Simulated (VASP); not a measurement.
# ZrSe2: band edges, masses and strain, part 10 of 11

The runs below take ZrSe2 at its given cell and follow the band edges through several levels. The start is a cell from a database of measured crystal structures.

VASP 6.6.1, plane waves and PAW; the level of theory is named at each step.

So far, least gap on mesh and path (eV): step 3 (bands on a dense mesh) 0.299; step 10 (k-mesh 8×8×6, points per path segment 16, strain hydrostatic …) 0.231; step 14 (k-mesh 8×8×6, points per path segment 16, strain along x -0.5 %) 0.271; step 20 (k-mesh 8×8×6, points per path segment 16, strain along y 0.5 %) 0.302; step 22 (k-mesh 8×8×6, points per path segment 16, strain along z -0.5 %) 0.263.

The database entry behind the starting cell differs from later determinations by our own check (c about 0.8 % long), so it need not match the best structure at ambient conditions.

## Step 23: Strained cell, atoms relaxed

Level of this step: PBE; plane waves and PAW (Zr_sv, Se) (VASP).

INCAR

```
SYSTEM = ZrSe2
PREC = Accurate
ENCUT = 400
EDIFF = 1E-06
NELM = 100
ISMEAR = 0
SIGMA = 0.02
LREAL = .FALSE.
ALGO = Normal
GGA = PE
NBANDS = 18
LASPH = .TRUE.
LORBIT = 11
LWAVE = .FALSE.
LCHARG = .FALSE.
KPAR = 4
IBRION = 2
NSW = 30
ISIF = 2
EDIFFG = -0.003
```

POSCAR

```
ZrSe2
1.0
    3.7980000000      0.0000000000      0.0000000000
   -1.8990000000      3.2891640000      0.0000000000
    0.0000000000      0.0000000000      6.2229600000
Zr Se
1 2
Direct
    0.0000000000      0.0000000000      0.0000000000
    0.3333330000      0.6666670000      0.2546983659
    0.6666670000      0.3333330000      0.7453016341
```

KPOINTS

```
Automatic mesh
0
Gamma
8 8 6
0 0 0
```

Potentials, in the order of the species: Zr_sv and Se (PBE family, release 64).

Launch:

```bash
mpirun -np 4 vasp_std
```

What it wrote:

```text
[... set-up lines as in an earlier step ...]
 entering main loop
       N       E                     dE             d eps       ncg     rms          rms(c)
DAV:   1     0.144305189095E+03    0.14431E+03   -0.10143E+04  1816   0.992E+02
DAV:   2    -0.131615293703E+02   -0.15747E+03   -0.15443E+03  2352   0.255E+02
DAV:   3    -0.210134858002E+02   -0.78520E+01   -0.78209E+01  2888   0.523E+01
DAV:   4    -0.212313113836E+02   -0.21783E+00   -0.21757E+00  2546   0.694E+00
[...]
DAV:  12    -0.195761380983E+02   -0.10011E-04   -0.23767E-05  2014   0.288E-02    0.884E-03
DAV:  13    -0.195761395094E+02   -0.14111E-05   -0.21422E-06  2186   0.855E-03    0.255E-03
DAV:  14    -0.195761394473E+02    0.62138E-07   -0.38963E-07  1198   0.334E-03
   1 F= -.19576139E+02 E0= -.19576139E+02  d E =-.195761E+02
[...]
N       E                     dE             d eps       ncg     rms          rms(c)
DAV:   1    -0.195764340144E+02   -0.29451E-03   -0.19258E-02  1842   0.606E-01    0.669E-02
DAV:   2    -0.195764868592E+02   -0.52845E-04   -0.69402E-04  2118   0.123E-01    0.297E-02
DAV:   3    -0.195764870283E+02   -0.16911E-06   -0.77552E-06  2648   0.165E-02
   2 F= -.19576487E+02 E0= -.19576487E+02  d E =-.347581E-03
 trial-energy change:   -0.000348  1 .order   -0.000346   -0.000458   -0.000234
 step:   2.0455(harm=  2.0455)  dis= 0.00680  next Energy=   -19.576608 (dE=-0.469E-03)
[...]
N       E                     dE             d eps       ncg     rms          rms(c)
DAV:   1    -0.195765569085E+02   -0.70049E-04   -0.20686E-02  1828   0.627E-01    0.691E-02
DAV:   2    -0.195766121717E+02   -0.55263E-04   -0.73443E-04  2124   0.127E-01    0.308E-02
DAV:   3    -0.195766126732E+02   -0.50143E-06   -0.80324E-06  2634   0.169E-02
   3 F= -.19576613E+02 E0= -.19576613E+02  d E =-.473226E-03
[...]
reached required accuracy - stopping structural energy minimisation
```

Elapsed: 16 s, on 4 MPI ranks of Intel Xeon 6975P-C (Granite Rapids), shared host; peak memory 0.8 GiB; 50 s of CPU time.

Parts of OUTCAR (step 23):

```text
  Total        0.1396740      0.1396739      0.6003555     -0.0000000     -0.0000000      0.0000000
  in kB        2.8786483      2.8786475     12.3731865     -0.0000000     -0.0000000      0.0000000
  external PRESSURE =       6.0434941 kB  Pullay stress =       0.0000000 kB

 POSITION                                       TOTAL-FORCE (eV/Angst)
 -----------------------------------------------------------------------------------
      0.00000      0.00000      0.00000         0.000000      0.000000      0.000000
     -0.00000      2.19278      1.57818        -0.000000      0.000000     -0.000057
      1.89900      1.09639      4.64478         0.000000     -0.000000      0.000057
 -----------------------------------------------------------------------------------
    total drift:                               -0.000000      0.000000      0.000000

  FREE ENERGIE OF THE ION-ELECTRON SYSTEM (eV)
  ---------------------------------------------------
  free  energy   TOTEN  =       -19.5766126732 eV

  energy  without entropy=      -19.5766126732  energy(sigma->0) =      -19.57661267

[... 2 parts as in an earlier step ...]

[... 2 further parts left out ...]
[key lines of the parts left out:]
E-fermi :   4.4367
```

## Step 24: Bands of the strained cell

INCAR: that of step 23 with these lines changed.

```diff
@@ -10,3 +10,3 @@
 GGA = PE
-NBANDS = 18
+NBANDS = 25
 LASPH = .TRUE.
@@ -16,5 +16,2 @@
 KPAR = 4
-IBRION = 2
-NSW = 30
 ISIF = 2
-EDIFFG = -0.003
```

POSCAR

```
ZrSe2
1.0
    3.7980000000      0.0000000000      0.0000000000
   -1.8990000000      3.2891640000      0.0000000000
    0.0000000000      0.0000000000      6.2229600000
Zr Se
1 2
Direct
    0.0000000000      0.0000000000      0.0000000000
    0.3333330000      0.6666670000      0.2536055676
    0.6666670000      0.3333330000      0.7463944324
```

KPOINTS is that of step 23.

KPOINTS_OPT

```
Line mode
16
Line-mode
Reciprocal
  0.00000000   0.00000000   0.00000000 GAMMA
  0.50000000   0.00000000   0.00000000 M

  0.50000000   0.00000000   0.00000000 M
  0.33333333   0.33333333   0.00000000 K

  0.33333333   0.33333333   0.00000000 K
  0.00000000   0.00000000   0.00000000 GAMMA

  0.00000000   0.00000000   0.00000000 GAMMA
  0.00000000   0.00000000   0.50000000 A

  0.00000000   0.00000000   0.50000000 A
  0.50000000   0.00000000   0.50000000 L

  0.50000000   0.00000000   0.50000000 L
  0.33333333   0.33333333   0.50000000 H

  0.33333333   0.33333333   0.50000000 H
  0.00000000   0.00000000   0.50000000 A

  0.50000000   0.00000000   0.50000000 L
  0.50000000   0.00000000   0.00000000 M

  0.33333333   0.33333333   0.00000000 K
  0.33333333   0.33333333   0.50000000 H
```

Launch:

```bash
mpirun -np 4 vasp_std
```

What it wrote:

```text
[... set-up lines as in an earlier step ...]
 entering main loop
       N       E                     dE             d eps       ncg     rms          rms(c)
DAV:   1     0.129463886247E+03    0.12946E+03   -0.96691E+03  2500   0.714E+02
DAV:   2    -0.136113920810E+02   -0.14308E+03   -0.13804E+03  3094   0.198E+02
DAV:   3    -0.210766415429E+02   -0.74652E+01   -0.73911E+01  3881   0.396E+01
DAV:   4    -0.212258508118E+02   -0.14921E+00   -0.14905E+00  3293   0.480E+00
[...]
DAV:  11    -0.195765942855E+02    0.11587E-04   -0.38034E-05  3087   0.303E-02    0.250E-02
DAV:  12    -0.195766125811E+02   -0.18296E-04   -0.22715E-05  2693   0.229E-02    0.818E-03
DAV:  13    -0.195766135809E+02   -0.99982E-06   -0.12988E-06  3020   0.501E-03
   1 F= -.19576614E+02 E0= -.19576614E+02  d E =-.115363E-12
 Start KPOINTS_OPT (optional k-point list driver)
k-point batch [1-50\144]
       N       E                     dE             ncg
DAV:   1    -0.468612499201E+04   -0.27726E+05     2524
DAV:   2    -0.116802382507E+05   -0.69941E+04     3069
DAV:   3    -0.120493658232E+05   -0.36913E+03     3902
DAV:   4    -0.120570686509E+05   -0.77028E+01     3268
DAV:   5    -0.120571470383E+05   -0.78387E-01     3392
DAV:   6    -0.120571488679E+05   -0.18296E-02     3359
DAV:   7    -0.120571488928E+05   -0.24855E-04     3015
DAV:   8    -0.120571488935E+05   -0.71146E-06     2262
[...]
k-point batch [101-144\144]
       N       E                     dE             ncg
DAV:   1     0.405506736963E+03   -0.31790E+05     2248
DAV:   2    -0.573920039881E+04   -0.61447E+04     2781
DAV:   3    -0.604993905457E+04   -0.31074E+03     3394
DAV:   4    -0.605737553426E+04   -0.74365E+01     2879
DAV:   5    -0.605748089747E+04   -0.10536E+00     3003
DAV:   6    -0.605748161546E+04   -0.71799E-03     2885
DAV:   7    -0.605748163251E+04   -0.17048E-04     2678
DAV:   8    -0.605748163300E+04   -0.48966E-06     1963
```

Wall time 29 s (4 MPI ranks); peak memory 0.89 GiB; 88 s of CPU time.

From OUTCAR (step 24):

```text
  Total        0.1410741      0.1410741      0.5969765     -0.0000000     -0.0000000      0.0000000
  in kB        2.9075044      2.9075036     12.3035474     -0.0000000     -0.0000000      0.0000000
  external PRESSURE =       6.0395185 kB  Pullay stress =       0.0000000 kB

 POSITION                                       TOTAL-FORCE (eV/Angst)
 -----------------------------------------------------------------------------------
      0.00000      0.00000      0.00000         0.000000      0.000000      0.000000
     -0.00000      2.19278      1.57818        -0.000000      0.000000     -0.000286
      1.89900      1.09639      4.64478         0.000000     -0.000000      0.000286
 -----------------------------------------------------------------------------------
    total drift:                                0.000000      0.000000      0.000000

  FREE ENERGIE OF THE ION-ELECTRON SYSTEM (eV)
  ---------------------------------------------------
  free  energy   TOTEN  =       -19.5766135809 eV

  energy  without entropy=      -19.5766135809  energy(sigma->0) =      -19.57661358

[... 2 parts as in an earlier step ...]

[... 1 further part left out ...]
[key lines of the parts left out:]
E-fermi :   4.2877
```

The electronic bands at the labelled points (eV, zero at the valence-band top; v1 is the highest filled band, c1 the lowest empty one):

```tsv
point	v4	v3	v2	v1	c1	c2	c3	c4
Γ	-2.61	-0.02	-0.02	0.00	1.07	1.07	1.50	4.21
0.53 of the way	-2.83	-2.39	-1.12	-0.79	0.80	2.15	2.32	4.27
M	-2.66	-2.43	-2.15	-1.32	0.52	2.53	2.89	4.76
0.47 of the way	-2.53	-2.41	-2.29	-1.82	1.28	2.51	2.69	4.18
K	-3.51	-2.30	-2.30	-1.74	1.75	2.57	2.57	4.01
0.47 of the way	-3.18	-2.35	-1.91	-0.86	1.27	2.02	2.65	3.59
Γ	-2.61	-0.02	-0.02	0.00	1.07	1.07	1.50	4.21
0.47 of the way	-2.59	-0.93	-0.10	-0.10	1.06	1.06	1.77	4.38
A	-2.56	-2.09	-0.20	-0.20	1.04	1.04	1.89	4.60
0.47 of the way	-2.43	-2.17	-1.04	-1.00	0.85	2.11	2.64	3.58
L	-2.61	-2.53	-0.99	-0.98	0.33	2.53	2.87	4.38
0.47 of the way	-2.58	-2.51	-1.85	-1.31	0.97	2.48	2.61	4.15
H	-3.30	-2.38	-2.00	-2.00	1.81	2.16	2.16	4.83
0.47 of the way	-2.45	-2.00	-1.93	-1.06	1.47	1.63	2.83	3.91
A	-2.56	-2.09	-0.20	-0.20	1.04	1.04	1.89	4.60
jump to L	-2.61	-2.53	-0.99	-0.98	0.33	2.53	2.87	4.38
0.47 of the way	-2.54	-2.53	-1.48	-1.13	0.45	2.53	2.88	4.62
M	-2.66	-2.43	-2.15	-1.32	0.52	2.53	2.89	4.76
jump to K	-3.51	-2.30	-2.30	-1.74	1.75	2.57	2.57	4.01
0.53 of the way	-3.52	-2.13	-2.13	-2.06	1.78	2.32	2.32	4.44
H	-3.30	-2.38	-2.00	-2.00	1.81	2.16	2.16	4.83
```

Of the projections kept (Zr, Se), the largest for each band there; the rest of the weight can lie on other orbitals:

```tsv
point	v4	v3	v2	v1	c1	c2	c3	c4
Γ	Se 0.54	Se 0.98	Se 0.98	Se 0.99	Zr 0.95	Zr 0.95	Zr 0.86	Zr 0.58
M	Se 0.62	Se 0.57	Se 0.94	Se 0.95	Zr 0.76	Zr 0.99	Zr 0.95	Zr 0.81
K	Se 0.70	Se 0.74	Se 0.74	Se 0.92	Zr 0.94	Zr 0.78	Zr 0.78	Zr 0.82
Γ	Se 0.54	Se 0.98	Se 0.98	Se 0.99	Zr 0.95	Zr 0.95	Zr 0.86	Zr 0.58
A	Se 0.53	Se 0.99	Se 0.98	Se 0.98	Zr 0.95	Zr 0.95	Zr 0.77	Zr 0.57
L	Se 0.60	Se 0.65	Se 0.95	Se 0.95	Zr 0.84	Zr 0.99	Zr 0.95	Zr 0.70
```

Between step 8 and this run (strain along z 0.5 %) the value for the least gap on mesh and path moves from 0.296 eV to 0.326 eV.

## Step 25: Deformation of the gap

This step: gap under strain, PBE; plane waves and PAW (VASP 6.6.1).

The slopes are differences of the gaps above.

Derived from the runs above.

Linear strain along the axis, or along all three; slopes differ where strain splits an edge or moves it to another point. Gap under strain:

```tsv
strain	gap at -0.5 % (eV)	gap unstrained (eV)	gap at +0.5 % (eV)	slope under compression (eV per unit strain)	slope under tension (eV per unit strain)
hydrostatic	0.2312	0.296	0.355	12.96	11.8
along x	0.2711	0.296	0.3059	4.98	1.98
along y	0.2755	0.296	0.3016	4.1	1.12
along z	0.2635	0.296	0.326	6.5	6
```

## Step 26: Orbitals for bands with HSE06

This step: PBE; plane waves and PAW (Zr_sv, Se) (VASP 6.6.1).

The hybrid starts from PBE orbitals, which saves many expensive cycles.

INCAR

```
SYSTEM = ZrSe2
PREC = Accurate
ENCUT = 400
EDIFF = 1E-05
NELM = 100
ISMEAR = 0
SIGMA = 0.02
LREAL = .FALSE.
ALGO = Normal
GGA = PE
NBANDS = 18
LASPH = .TRUE.
LORBIT = 11
LWAVE = .TRUE.
LCHARG = .FALSE.
KPAR = 4
```

POSCAR

```
ZrSe2
1.0
    3.7980000000      0.0000000000      0.0000000000
   -1.8990000000      3.2891640000      0.0000000000
    0.0000000000      0.0000000000      6.1920000000
Zr Se
1 2
Direct
    0.0000000000      0.0000000000      0.0000000000
    0.3333330000      0.6666670000      0.2546983659
    0.6666670000      0.3333330000      0.7453016341
```

KPOINTS

```
Automatic mesh
0
Gamma
4 4 4
0 0 0
```

Launch:

```bash
mpirun -np 4 vasp_std
```

What it wrote:

```text
[... set-up lines as in an earlier step ...]
 entering main loop
       N       E                     dE             d eps       ncg     rms          rms(c)
DAV:   1     0.142172178948E+03    0.14217E+03   -0.10152E+04   468   0.984E+02
DAV:   2    -0.133405694040E+02   -0.15551E+03   -0.15371E+03   640   0.252E+02
DAV:   3    -0.209427887173E+02   -0.76022E+01   -0.75765E+01   736   0.508E+01
DAV:   4    -0.211770582379E+02   -0.23427E+00   -0.23417E+00   686   0.720E+00
DAV:   5    -0.211786826408E+02   -0.16244E-02   -0.16241E-02   660   0.652E-01    0.128E+01
DAV:   6    -0.195299431307E+02    0.16487E+01   -0.53728E+00   540   0.130E+01    0.511E+00
DAV:   7    -0.194712575979E+02    0.58686E-01   -0.43739E-01   602   0.368E+00    0.252E+00
DAV:   8    -0.194688975018E+02    0.23601E-02   -0.90522E-02   602   0.177E+00    0.478E-01
DAV:   9    -0.194701307957E+02   -0.12333E-02   -0.99961E-03   518   0.679E-01    0.245E-01
DAV:  10    -0.194704354541E+02   -0.30466E-03   -0.94338E-04   716   0.226E-01    0.792E-02
DAV:  11    -0.194704281588E+02    0.72953E-05   -0.37458E-05   584   0.345E-02
   1 F= -.19470428E+02 E0= -.19470428E+02  d E =-.213031E-17
 writing wavefunctions
```

Run time: 4 s. Hardware: 4 MPI ranks; peak memory 0.65 GiB.

Parts of OUTCAR (step 26):

```text
   k-points           NKPTS =     13   k-points in BZ     NKDIM =     13   number of bands    NBANDS=     18

   NELECT =      24.0000    total number of electrons

 E-fermi :   4.4387

 k-point     1 :       0.0000    0.0000    0.0000
  band No.  band energies     occupation
    ...
      8       1.6335      2.00000
      9       1.6335      2.00000
     10       4.2522      2.00000
     11       4.2522      2.00000
     12       4.3025      2.00000
     13       5.2882      0.00000
     14       5.2882      0.00000
     15       5.7203      0.00000
     16       8.4430      0.00000
     17       8.4430      0.00000
    ...

  Total        0.5336034      0.5336033      0.5945301      0.0000000      0.0000000      0.0000000
  in kB       11.0524298     11.0524265     12.3143921      0.0000000      0.0000000      0.0000000
  external PRESSURE =      11.4730828 kB  Pullay stress =       0.0000000 kB

 POSITION                                       TOTAL-FORCE (eV/Angst)
 -----------------------------------------------------------------------------------
      0.00000      0.00000      0.00000        -0.000000      0.000000      0.000000
     -0.00000      2.19278      1.57709         0.000000     -0.000000     -0.033690
      1.89900      1.09639      4.61491        -0.000000      0.000000      0.033690
 -----------------------------------------------------------------------------------
    total drift:                               -0.000000      0.000000      0.000000

  FREE ENERGIE OF THE ION-ELECTRON SYSTEM (eV)
  ---------------------------------------------------
  free  energy   TOTEN  =       -19.4704281588 eV

  energy  without entropy=      -19.4704281588  energy(sigma->0) =      -19.47042816

[... 6 parts as in an earlier step ...]

[... 10 further parts left out ...]
```

A gap read on the k-mesh alone can miss the band edges.

Numbers from this step:

```
SCF cycles                     : 11
bands                          : 18
irreducible k-points           : 13
free energy (TOTEN)            : -19.47 eV
Fermi energy                   : 4.439 eV
pressure                       : 1.147 GPa
valence top at k               : 0, 0, 0
gap on the k-mesh              : 0.2514 eV
least direct gap on the k-mesh : 0.9857 eV
```

(Part 10 of 11 ends here.)

[Lines on the potential files, build, host, timing and source positions are cut from VASP's logs without a mark.]

[Logs are printed without paths, hosts, clocks, repeated set-up lines and the standing remarks that a program may print on its own settings, such as how far it seeks lower states.]

[Hosts, paths, dates, database ids (printed as entryN), source tags and the programs' standing remarks are cut or masked in the printed files.]

[In band tables of VASP the shares of atoms and orbitals are scaled to a sum of 1 inside the atoms' spheres.]
